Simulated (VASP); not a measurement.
From VASP inputs to the unnamed code: KCaCl₃ (strained database structure)

INCAR

```
LREAL = .FALSE.
EDIFF = 1E-7
ISIF = 2
LASPH = .TRUE.
ENCUT = 520
NELM = 120
ISMEAR = -1
GGA = PE
SIGMA = 0.02
IBRION = -1
LCHARG = .FALSE.
PREC = Accurate
NSW = 0
NBANDS = 28
LWAVE = .FALSE.
```

KPOINTS

```
KPOINTS created by Atomic Simulation Environment
0
Gamma
6 6 6
0 0 0
```

KPOINTS_OPT

```
special points
4
Reciprocal
0.0000000000 0.0000000000 0.0000000000 1
0.0000000000 0.5000000000 0.0000000000 1
0.5000000000 0.5000000000 0.0000000000 1
0.5000000000 0.5000000000 0.5000000000 1
```

POSCAR

```
K  Ca Cl
 1.0000000000000000
     5.0974253657000004    0.0000000000000000    0.0000000000000000
     0.0000000000000000    5.0974253657000004    0.0000000000000000
     0.0000000000000000    0.0000000000000000    5.4312042506999996
 K   Ca  Cl
   1   1   3
Cartesian
  0.0000000000000000  0.0000000000000000  0.0000000000000000
  2.5487126828499997  2.5487126828499997  2.7156021253499998
  0.0000000000000000  2.5487126828499997  2.7156021253499998
  2.5487126828499997  0.0000000000000000  2.7156021253499998
  2.5487126828499997  2.5487126828499997  0.0000000000000000
```

VASP ran with the recommended PBE PAW datasets (40 valence electrons in the cell).

Write an unnamed-code input for this cell and level of theory.



```yaml
crystal:
  lattice:
    - [5.0974253657, 0.0, 0.0]
    - [0.0, 5.0974253657, 0.0]
    - [0.0, 0.0, 5.4312042507]
  atoms:
    - { symbol: K, position: [0.0, 0.0, 0.0] }
    - { symbol: Ca, position: [0.5, 0.5, 0.5] }
    - { symbol: Cl, position: [0.0, 0.5, 0.5] }
    - { symbol: Cl, position: [0.5, 0.0, 0.5] }
    - { symbol: Cl, position: [0.5, 0.5, 0.0] }
kpoints:
  mp_grid: { grid: [6, 6, 6] }
  band_path:
    path: [[0.0, 0.0, 0.0], [0.0, 0.5, 0.0], [0.5, 0.5, 0.0], [0.5, 0.5, 0.5]]
    npoints: 1
hamiltonian:
  xc: pbe
scf:
  occupations: { method: fermi_dirac, width: 0.02 }
  n_extra_bands: 5
output:
  forces: true
  stress: true
  eigenvalues: true
```

Other inputs would serve too.

|  | VASP | unnamed code |
| --- | --- | --- |
| gap between bands v and c | 4.91 eV | 4.91 eV |
| least direct gap | 5.23 eV | 5.24 eV |
| pressure | 3.7 GPa | 3.6 GPa |

Each program uses its own PAW datasets. VASP's cell holds 40 valence electrons and the unnamed code's 40. The unnamed code's stress includes a Pulay correction; VASP's doesn't.

Time and hardware: the PBE single point behind this (5 atoms in its input) took 2.1 min of wall time on one MPI rank of Intel Xeon Platinum 8488C. Launch command: `mpirun -np 1 vasp_std`. The host was shared, so the time is rough.
